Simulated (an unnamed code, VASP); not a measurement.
# C (undercooled, nearly rigid carbon at 4800 K) in two plane-wave programs

One calculation is typed for both programs; each brings its own data sets. How far apart do they land? Of the first pair: The structure shown is the start of the unnamed-code relaxation below; VASP solves that cell, so the two are compared at the walk's first step.

Main program and level: unnamed code; plane waves, with VASP 6.6.1 beside it; PBE.

## (1) Set-up

The cell holds 160 atoms: 160 C. Its edges and angles: a = 12.341 Å, b = 12.341 Å, c = 12.341 Å, α = 90.0°, β = 90.0°, γ = 90.0°. As first built, before any earlier steps moved the atoms or strained the cell (in the runner's words): 160 atoms (160 C) placed at random at 1.7 g/cm^3, melted at 6000 K for 10 ps at fixed volume with the LCBOP (Los and Fasolino, Phys. Rev. B 68, 024107 (2003)). Snapshot at the end of a hold of 5 ps at 4800 K and fixed volume.

## (2) the unnamed code: relaxation, PBE

The unnamed code runs on its default PAW (the set named soft_2) files.

The two programs are compared at the cell with which this relaxation starts, whose forces are those of its first step.

The input, input.yaml:

```yaml
crystal:
  lattice:
    - [12.3406, 0.0, 0.0]
    - [0.0, 12.3406, 0.0]
    - [0.0, 0.0, 12.3406]
  atoms:
    - { symbol: C, position: [0.29981, 0.7761, 0.6719] }
    - { symbol: C, position: [0.81866, 0.8757, 0.05278] }
    - { symbol: C, position: [0.72254, 0.91561, 0.70537] }
    - { symbol: C, position: [0.62723, 0.95414, 0.66499] }
    - { symbol: C, position: [0.8809, 0.06786, 0.47996] }
    - { symbol: C, position: [0.16032, 0.14599, 0.17961] }
    - { symbol: C, position: [0.47616, 0.37511, 0.73154] }
    - { symbol: C, position: [0.86015, 0.19677, 0.04813] }
    - { symbol: C, position: [0.32605, 0.56029, 0.02505] }
    - { symbol: C, position: [0.53627, 0.62951, 0.81831] }
    - { symbol: C, position: [0.59866, 0.13765, 0.65134] }
    - { symbol: C, position: [0.81224, 0.18294, 0.14908] }
    - { symbol: C, position: [0.79306, 0.82197, 0.93189] }
    - { symbol: C, position: [0.16147, 0.77512, 0.3507] }
    - { symbol: C, position: [0.51041, 0.2274, 0.48159] }
    - { symbol: C, position: [0.09179, 0.73942, 0.65535] }
    - { symbol: C, position: [0.91605, 0.30225, 0.84109] }
    - { symbol: C, position: [0.75352, 0.79935, 0.11833] }
    - { symbol: C, position: [0.92701, 0.72669, 0.28902] }
    - { symbol: C, position: [0.40283, 0.62498, 0.60881] }
    - { symbol: C, position: [0.32785, 0.44974, 0.99312] }
    - { symbol: C, position: [0.42066, 0.95486, 0.39572] }
    - { symbol: C, position: [0.38008, 0.41806, 0.44476] }
    - { symbol: C, position: [0.25827, 0.1951, 0.17693] }
    - { symbol: C, position: [0.46544, 0.71276, 0.79782] }
    - { symbol: C, position: [0.77889, 0.59894, 0.1921] }
    - { symbol: C, position: [0.34183, 0.44545, 0.5454] }
    - { symbol: C, position: [0.09048, 0.27162, 0.51983] }
    - { symbol: C, position: [0.03627, 0.90729, 0.07025] }
    - { symbol: C, position: [0.59045, 0.10811, 0.76327] }
[... 124 atom lines left out ...]
    - { symbol: C, position: [0.42276, 0.79444, 0.27531] }
    - { symbol: C, position: [0.3301, 0.22558, 0.74841] }
    - { symbol: C, position: [0.27786, 0.34572, 0.59238] }
    - { symbol: C, position: [0.04185, 0.2871, 0.12958] }
    - { symbol: C, position: [0.34711, 0.31235, 0.68251] }
    - { symbol: C, position: [0.67142, 0.8624, 0.44647] }
kpoints:
  mp_grid: { grid: [1, 1, 1] }
hamiltonian:
  xc: pbe
scf:
  occupations: { method: fermi_dirac, width: 0.025 }
output:
  forces: true
relax:
  f_tol: 0.05
  max_steps: 200
```

The run is started by

```sh
> dft run input.yaml --threads 4 --pin off --max-ram 8192MiB --backend cpu --events-out ev --progress --plain --runs-dir out
```

Numbers of over 12 decimals in the logs are rounded to 6 here.

The log of the run:

```text
Engine: dft, aarch64-unknown-linux-gnu
Pseudopotentials: kind: paw
Pseudopotential: C, paw, valence charge 4, recommended cutoff 420 eV (normal), C.paw
Functional definition: PBE
  parameter kappa = 0.804
  parameter beta = 0.066725
  exchange = pbe_x(kappa = kappa, mu = beta*pi^2/3)
  correlation = pbe_c(beta = beta)
Crystal: 160 atoms, lattice volume = 1879.355 Å³
Basis set: ecut = 420 eV, 36785 PW (Γ), exchange–correlation on 180×180×180 points (8 copies of the dense FFT grid, shifted against one another)
Bands: 480, of which v1, the nominal top of the filled ones, is band 320 counted from 1 (319 counted from 0)
Symmetry: 1 space group operations
Space group: P1 (ITA 1), of the structure as read, at distance tolerance 1.2e-4 Å
k-points: 1
Non-local potential: C, projectors of the file, l = 0: 2, l = 1: 2, l = 2: 1
PAW form: soft (Blöchl's): semilocal exchange-correlation on the pseudo side does not see the compensation charge
PAW one-centre angular grid: C, 110 points (default); XC on 64 Gauss nodes
Initial density: superposition of atomic densities (neutral atoms: chi_scale 0, normalization atom), corrected by the library's trained network
Initial wavefunctions: pseudopotential atomic-orbital guess
Functional: x = pbe(κ = 0.804, μ = 0.219515), c = pbe(β = 0.066725)
SCF iter   1: F=—  HF=-39907.515359 eV  |F-HF|=—  |Δ(HF+E_count)|=         —  Δρ=1.64e-2  dr2=9.60e0  ethr=1.77e-3  ⟨swp⟩=6.0  Hψ=2100  notcnv=0  defer=83
preconditioner: auto → LDOS  [metal: Δε(μ)=0.044 eV  Ē_g=12.298 eV  σ=0.025 eV  W_gap=0.41  n_scr=388 (ndim 8)  ℏωp=21.7 eV  f_vac=0.154  D(μ)=55.46/eV (n_scr^D=388)  β→1.0]
SCF iter   2: F=—  HF=-39906.604340 eV  |F-HF|=—  |Δ(HF+E_count)|=   9.11e-1  Δρ=7.96e-3  dr2=2.18e0  ethr=1.50e-3  ⟨swp⟩=3.0  Hψ=783  notcnv=0  defer=132
SCF iter   3: F=—  HF=-39906.441511 eV  |F-HF|=—  |Δ(HF+E_count)|=   1.63e-1  Δρ=2.80e-3  dr2=3.29e-1  ethr=3.41e-4  ⟨swp⟩=3.0  Hψ=664  notcnv=0  defer=132
SCF iter   4: F=—  HF=-39906.422246 eV  |F-HF|=—  |Δ(HF+E_count)|=   1.93e-2  Δρ=1.24e-3  dr2=6.12e-2  ethr=5.13e-5  ⟨swp⟩=2.0  Hψ=400  notcnv=0  defer=132
SCF iter   5: F=—  HF=-39906.421787 eV  |F-HF|=—  |Δ(HF+E_count)|=   4.59e-4  Δρ=6.15e-4  dr2=1.22e-2  ethr=9.56e-6  ⟨swp⟩=1.0  Hψ=480  notcnv=0  defer=132
SCF iter   6: F=—  HF=-39906.420745 eV  |F-HF|=—  |Δ(HF+E_count)|=   1.04e-3  Δρ=3.20e-4  dr2=3.21e-3  ethr=1.90e-6  ⟨swp⟩=2.0  Hψ=586  notcnv=0  defer=132
SCF iter   7: F=—  HF=-39906.420567 eV  |F-HF|=—  |Δ(HF+E_count)|=   1.78e-4  Δρ=2.08e-4  dr2=1.37e-3  ethr=5.02e-7  ⟨swp⟩=2.0  Hψ=426  notcnv=0  defer=132
SCF iter   8: F=—  HF=-39906.420490 eV  |F-HF|=—  |Δ(HF+E_count)|=   7.71e-5  Δρ=1.31e-4  dr2=5.70e-4  ethr=2.15e-7  ⟨swp⟩=2.0  Hψ=349  notcnv=0  defer=132
SCF iter   9: F=—  HF=-39906.420463 eV  |F-HF|=—  |Δ(HF+E_count)|=   2.72e-5  Δρ=6.03e-5  dr2=1.13e-4  ethr=8.90e-8  ⟨swp⟩=2.0  Hψ=427  notcnv=0  defer=132
SCF iter  10: F=-39906.420436 eV  HF=-39906.420457 eV  |F-HF|=2.04e-5  |Δ(HF+E_count)|=   6.19e-6  Δρ=2.81e-5  dr2=2.58e-5  ethr=9.77e-9  ⟨swp⟩=2.0  Hψ=1265  notcnv=0
SCF 1 converged in 10 iterations: F = -39906.420436 eV  dr2 = 2.58e-5
  greatest PAW one-centre occupation: 0.703 electrons in one spin orbital (limit 2), on the C atom at site 84 (counted from 0), in its partial waves of l = 0
relax step   1: F+E_penalty+E_count = -39906.42043620 eV  Δ(F+E_penalty+E_count) = +0.000e0 eV  max|allowed force component| = 1.378e1 eV/Å  Δτ_max = 0.0000 Å  (10 SCF iters, dr2 threshold 6.25e-5 eV, accepted)
Initial density: handed on by an earlier stage of this run
Initial wavefunctions: those handed on with the density
iter 1 solved again at ethr=2.26e-3 eV; its pass at ethr=3.10e-3 eV (dr2=1.45e1 eV) is discarded
SCF iter   1: F=—  HF=-39958.379215 eV  |F-HF|=—  |Δ(HF+E_count)|=         —  Δρ=2.90e-2  dr2=1.45e1  ethr=2.26e-3  ⟨swp⟩=1.0  Hψ=1827  notcnv=0  defer=134
preconditioner: auto → LDOS  [insulator: Δε(μ)=0.117 eV  Ē_g=12.711 eV  σ=0.025 eV  W_gap=0.54  n_scr=388 (ndim 8)  ℏωp=21.7 eV  f_vac=0.157  D(μ)=52.79/eV (n_scr^D=364)  ε∞_Penn≈3.9  β→1.0]
SCF iter   2: F=—  HF=-39956.326262 eV  |F-HF|=—  |Δ(HF+E_count)|=    2.05e0  Δρ=1.44e-2  dr2=5.05e0  ethr=2.26e-3  ⟨swp⟩=2.0  Hψ=679  notcnv=0  defer=134
SCF iter   3: F=—  HF=-39955.179344 eV  |F-HF|=—  |Δ(HF+E_count)|=    1.15e0  Δρ=3.81e-3  dr2=4.14e-1  ethr=7.89e-4  ⟨swp⟩=2.0  Hψ=662  notcnv=0  defer=134
SCF iter   4: F=—  HF=-39955.136173 eV  |F-HF|=—  |Δ(HF+E_count)|=   4.32e-2  Δρ=1.69e-3  dr2=9.58e-2  ethr=6.48e-5  ⟨swp⟩=2.0  Hψ=681  notcnv=0  defer=134
SCF iter   5: F=—  HF=-39955.133741 eV  |F-HF|=—  |Δ(HF+E_count)|=   2.43e-3  Δρ=9.12e-4  dr2=2.67e-2  ethr=1.50e-5  ⟨swp⟩=2.0  Hψ=481  notcnv=0  defer=134
SCF iter   6: F=—  HF=-39955.132098 eV  |F-HF|=—  |Δ(HF+E_count)|=   1.64e-3  Δρ=4.89e-4  dr2=7.65e-3  ethr=4.18e-6  ⟨swp⟩=2.0  Hψ=519  notcnv=0  defer=134
[...]
- { symbol: C, position: [0.489647, 0.611794, 0.268171] }
    - { symbol: C, position: [0.988058, 0.227070, 0.401533] }
    - { symbol: C, position: [0.775253, 0.067292, 0.455605] }
    - { symbol: C, position: [0.197802, 0.287976, 0.577889] }
    - { symbol: C, position: [0.278784, 0.270240, 0.123514] }
    - { symbol: C, position: [0.757089, 0.375519, 0.154330] }
    - { symbol: C, position: [0.321917, 0.083327, 0.370792] }
    - { symbol: C, position: [0.352548, 0.712452, 0.938920] }
    - { symbol: C, position: [0.775525, 0.464901, 0.233468] }
    - { symbol: C, position: [0.347629, 0.167047, 0.292084] }
    - { symbol: C, position: [0.497792, 0.535684, 0.065208] }
    - { symbol: C, position: [1.010835, 0.103313, 0.781605] }
    - { symbol: C, position: [0.800106, 0.448880, 0.356507] }
    - { symbol: C, position: [0.739157, 0.733079, 0.911975] }
    - { symbol: C, position: [0.998612, 0.554404, 0.532382] }
    - { symbol: C, position: [0.849819, 0.690710, 0.618551] }
    - { symbol: C, position: [0.464083, 0.923940, 0.413443] }
    - { symbol: C, position: [0.641710, 0.227508, 0.238815] }
    - { symbol: C, position: [0.984655, 0.332630, 0.349570] }
    - { symbol: C, position: [0.575056, 0.204429, 0.848180] }
    - { symbol: C, position: [0.746398, -0.000773953, 0.248919] }
    - { symbol: C, position: [0.540690, 0.387938, 0.639453] }
    - { symbol: C, position: [0.125143, 0.452930, 0.283565] }
    - { symbol: C, position: [0.686975, 1.121394, 0.515707] }
[...]
- { symbol: C, position: [0.968863, 0.653007, 0.586532] }
    - { symbol: C, position: [0.125827, 0.108584, 0.313735] }
    - { symbol: C, position: [0.378184, 0.846723, 0.389604] }
    - { symbol: C, position: [0.383292, 0.191292, 0.755886] }
    - { symbol: C, position: [0.299927, 0.333482, 0.602145] }
    - { symbol: C, position: [0.084308, 0.255373, 0.154781] }
    - { symbol: C, position: [0.373909, 0.297050, 0.681886] }
    - { symbol: C, position: [0.673542, 0.868262, 0.392412] }
```

Wall time 30 min (4 threads of Arm Neoverse V1, shared host); peak memory 2.6 GiB.

Reading the cycles: dr2 is the Hartree energy of the density residual (eV), the measure of convergence; HF is the Harris–Foulkes estimate of the energy, which meets the free energy F at convergence.

## (3) VASP: single point, PBE, start cell, pair 1

The same cell, functional, mesh and smearing now go to VASP, with its own data sets.

Lines of VASP's logs that name or quote its potential files are left out.

The input, INCAR:

```
SYSTEM = C
PREC = Accurate
ENCUT = 520
EDIFF = 1E-06
NELM = 120
ISMEAR = -1
SIGMA = 0.025
LREAL = Auto
ALGO = Normal
GGA = PE
NBANDS = 432
LORBIT = 11
LWAVE = .FALSE.
LCHARG = .FALSE.
ISIF = 2
LASPH = .TRUE.
GGA_COMPAT = .FALSE.
```

The input, POSCAR:

```
C
1.0
   12.3406000000      0.0000000000      0.0000000000
    0.0000000000     12.3406000000      0.0000000000
    0.0000000000      0.0000000000     12.3406000000
C
160
Direct
    0.2998071407      0.7760967862      0.6718960180
    0.8186635982      0.8757029642      0.0527770125
    0.7225418537      0.9156118827      0.7053708896
    0.6272304426      0.9541432345      0.6649919777
    0.8808972011      0.0678573165      0.4799604557
    0.1603163541      0.1459896601      0.1796103917
    0.4761599922      0.3751114208      0.7315365541
    0.8601526668      0.1967732525      0.0481338022
    0.3260538385      0.5602888028      0.0250474045
    0.5362705217      0.6295074794      0.8183070515
    0.5986580879      0.1376513298      0.6513378604
    0.8122376546      0.1829408619      0.1490770303
    0.7930570637      0.8219697584      0.9318914802
    0.1614670275      0.7751162828      0.3506960764
    0.5104127838      0.2274038539      0.4815892258
    0.0917864610      0.7394210978      0.6553490106
    0.9160494627      0.3022462441      0.8410936259
    0.7535208985      0.7993533540      0.1183329822
    0.9270132733      0.7266907606      0.2890216035
    0.4028329255      0.6249777158      0.6088115651
    0.3278527786      0.4497431243      0.9931202697
    0.4206602596      0.9548563279      0.3957181985
    0.3800787644      0.4180590895      0.4447595741
    0.2582694521      0.1951039658      0.1769281883
    0.4654392817      0.7127611299      0.7978218239
    0.7788924363      0.5989417046      0.1920976290
    0.3418310293      0.4454483575      0.5454029788
    0.0904818242      0.2716237460      0.5198288576
    0.0362705217      0.9072897590      0.0702477999
    0.5904494109      0.1081065750      0.7632692090
[... 124 atom lines left out ...]
    0.4227590231      0.7944427337      0.2753107628
    0.3300974021      0.2255806039      0.7484076949
    0.2778633130      0.3457206295      0.5923780043
    0.0418537186      0.2871011134      0.1295804094
    0.3471062995      0.3123511012      0.6825113852
    0.6714179213      0.8623972902      0.4464693775
```

The input, KPOINTS:

```
Automatic mesh
0
Gamma
1 1 1
0 0 0
```

The projector-augmented-wave data sets are C (PBE family, release 64).

The run is started by

```sh
> export OMP_NUM_THREADS=3
> mpirun -np 1 vasp_gam
```

The log of the run:

```text
[banner, memory and clock lines left out]
running    1 mpi-ranks, on    1 nodes
[...]
Offloading initialized ...    1 GPUs detected
[...]
LDA part: xc-table for (Slater+PW92), standard interpolation
 POSCAR, INCAR and KPOINTS ok, starting setup
[...]
entering main loop
       N       E                     dE             d eps       ncg     rms          rms(c)
DAV:   1     0.459865222884E+04    0.45987E+04   -0.35161E+05   864   0.142E+03
DAV:   2    -0.790428387106E+03   -0.53891E+04   -0.50896E+04  1088   0.323E+02
DAV:   3    -0.128190748359E+04   -0.49148E+03   -0.47219E+03  1024   0.965E+01
DAV:   4    -0.130176448197E+04   -0.19857E+02   -0.19544E+02  1128   0.199E+01
[...]
DAV:  24    -0.123229298491E+04    0.44623E-05   -0.40445E-06   752   0.359E-03    0.385E-03
DAV:  25    -0.123229298369E+04    0.12170E-05   -0.14569E-06   656   0.227E-03    0.250E-03
DAV:  26    -0.123229298351E+04    0.18649E-06   -0.67399E-07   584   0.150E-03
   1 F= -.12322930E+04 E0= -.12322268E+04  d E =-.132446E+00
```

Parts of OUTCAR (step 3):

```text
  FREE ENERGIE OF THE ION-ELECTRON SYSTEM (eV)
  ---------------------------------------------------
  free  energy   TOTEN  =     -1232.2929835067 eV

  energy  without entropy=    -1232.1605376015  energy(sigma->0) =    -1232.22676055
```

The run ends at a pressure of -13.44 GPa, with forces up to 15 eV/Å.

## (4) Side by side

Known differences besides the potentials themselves: the cutoff is 420 eV in the unnamed code and 520 eV in VASP (PREC = Accurate, projectors in real space). Total energies have different zeros and are not compared.

Forces on 8 of the 160 atoms, those with the largest forces and the largest differences (eV/Å; atoms numbered as in POSCAR):

```
atom          unnamed x, y, z             VASP x, y, z
 C13    5.035, 13.779, -1.824    5.063, 13.847, -1.834
 C16    -8.273, 5.576, -1.536    -8.322, 5.590, -1.527
 C20      9.426, 3.036, 1.505      9.463, 3.037, 1.488
 C52  -8.868, -10.222, -6.411  -8.889, -10.252, -6.421
 C62     1.711, -9.233, 5.126     1.712, -9.299, 5.136
 C67   -5.313, -9.565, -1.619   -5.326, -9.626, -1.670
 C69     -8.466, 1.449, 4.886     -8.543, 1.452, 4.931
C109    4.623, -9.505, -1.865    4.621, -9.569, -1.878
```

The forces differ by 22 meV/Å r.m.s., which is 0.7 % of the r.m.s. force of 3.013 eV/Å (both taken over all components).

## (5) the unnamed code: relaxation, PBE

This run makes the geometry at which the two programs are then compared.

The structure compared here is the end of the unnamed-code relaxation.

This is the run of step 2 again, met here at its other cell.

## (6) VASP: single point, PBE, relaxed atoms in a fixed cell, pair 2

The same cell, functional, mesh and smearing now go to VASP, with its own data sets.

INCAR is that of step 3.

The input, POSCAR:

```
C
1.0
   12.3406000000      0.0000000000      0.0000000000
    0.0000000000     12.3406000000      0.0000000000
    0.0000000000      0.0000000000     12.3406000000
C
160
Direct
    0.2635400000      0.7728800000      0.6480400000
    0.7491800000      0.8828300000      0.0293800000
    0.7375500000      0.9463100000      0.7293400000
    0.6437300000      0.0188500000      0.7022300000
    0.8835200000      0.0536100000      0.4825500000
    0.1543000000      0.1776100000      0.2298900000
    0.4553300000      0.3805600000      0.7193300000
    0.8894500000      0.1736200000      0.0592900000
    0.4065600000      0.5185400000      0.9864000000
    0.5124000000      0.6073700000      0.7864200000
    0.5693800000      0.1901500000      0.6511200000
    0.7983700000      0.1671900000      0.1351300000
    0.7511800000      0.8509300000      0.9175300000
    0.1752000000      0.7738200000      0.3746300000
    0.5400100000      0.2618400000      0.4700500000
    0.0553200000      0.7282600000      0.6183400000
    0.7633900000      0.3899000000      0.8600300000
    0.7457800000      0.7923100000      0.0990800000
    0.9071500000      0.7184600000      0.2885800000
    0.3893400000      0.6170900000      0.5880000000
    0.3711300000      0.3987300000      0.9974100000
    0.3959300000      0.0267800000      0.4522600000
    0.3775700000      0.3974900000      0.4252800000
    0.2656400000      0.2005800000      0.2181500000
    0.4242300000      0.6926000000      0.7633700000
    0.7691100000      0.5770000000      0.1977600000
    0.3311600000      0.4297000000      0.5250400000
    0.1021300000      0.2590100000      0.5578500000
    0.0420800000      0.8836200000      0.0813900000
    0.5123500000      0.1577600000      0.7567600000
[... 124 atom lines left out ...]
    0.3781800000      0.8467200000      0.3896000000
    0.3832900000      0.1912900000      0.7558900000
    0.2999300000      0.3334800000      0.6021400000
    0.0843100000      0.2553700000      0.1547800000
    0.3739100000      0.2970500000      0.6818900000
    0.6735400000      0.8682600000      0.3924100000
```

KPOINTS is that of step 3.

The log of the run:

```text
[... set-up lines as in an earlier step ...]
 entering main loop
       N       E                     dE             d eps       ncg     rms          rms(c)
DAV:   1     0.476830785186E+04    0.47683E+04   -0.35416E+05   864   0.142E+03
DAV:   2    -0.915989444034E+03   -0.56843E+04   -0.53977E+04  1088   0.331E+02
DAV:   3    -0.141310334866E+04   -0.49711E+03   -0.48368E+03  1032   0.979E+01
DAV:   4    -0.143121667884E+04   -0.18113E+02   -0.17908E+02  1096   0.197E+01
[...]
DAV:  20    -0.135054501401E+04    0.12037E-04   -0.30905E-05   976   0.888E-03    0.551E-03
DAV:  21    -0.135054501230E+04    0.17115E-05   -0.40823E-06   824   0.344E-03    0.264E-03
DAV:  22    -0.135054501198E+04    0.32116E-06   -0.12312E-06   640   0.188E-03
   1 F= -.13505450E+04 E0= -.13505124E+04  d E =-.651533E-01
```

Hardware: 1 × NVIDIA H100 80GB HBM3 (shared with other runs) with 1 MPI rank × 3 threads of AMD EPYC 7R13 (Zen 3), shared host.

From OUTCAR (step 6):

```text
  FREE ENERGIE OF THE ION-ELECTRON SYSTEM (eV)
  ---------------------------------------------------
  free  energy   TOTEN  =     -1350.5450119755 eV

  energy  without entropy=    -1350.4798587060  energy(sigma->0) =    -1350.51243534
```

The gap is under twice the smearing width, so the edge states are partly filled and the run can't tell a small gap from a semimetal.

## (7) Comparison

The largest component of a force difference here is 70 meV/Å.

## (8) Summary of results

| Quantity | Value |
| --- | --- |
| r.m.s. force difference (single point, PBE, start cell, pair 1) | 0.73 % of the r.m.s. force |
| r.m.s. force difference (single point, PBE, relaxed atoms in a fixed cell, pair 2) | 18 meV/Å |

The r.m.s. force difference is 18 meV/Å (single point, PBE, relaxed atoms in a fixed cell, pair 2), beyond the 12 meV/Å picked in this series as the mark of a large difference. What causes the difference of the single point, PBE, relaxed atoms in a fixed cell, pair 2 pair stays open here. Such differences can come from data sets, numerical settings and the points named under the comparisons, not from the functional's error against experiment.

[Lines on the potential files, build, host, timing and source positions are cut from VASP's logs without a mark.]

[Logs are printed without paths, hosts, clocks, repeated set-up lines and the standing remarks that a program may print on its own settings, such as how far it seeks lower states.]

[Hosts, paths, dates, database ids (printed as entryN), source tags and the programs' standing remarks are cut or masked in the printed files.]

[VASP runs that did not converge can be left out without a line of their own.]
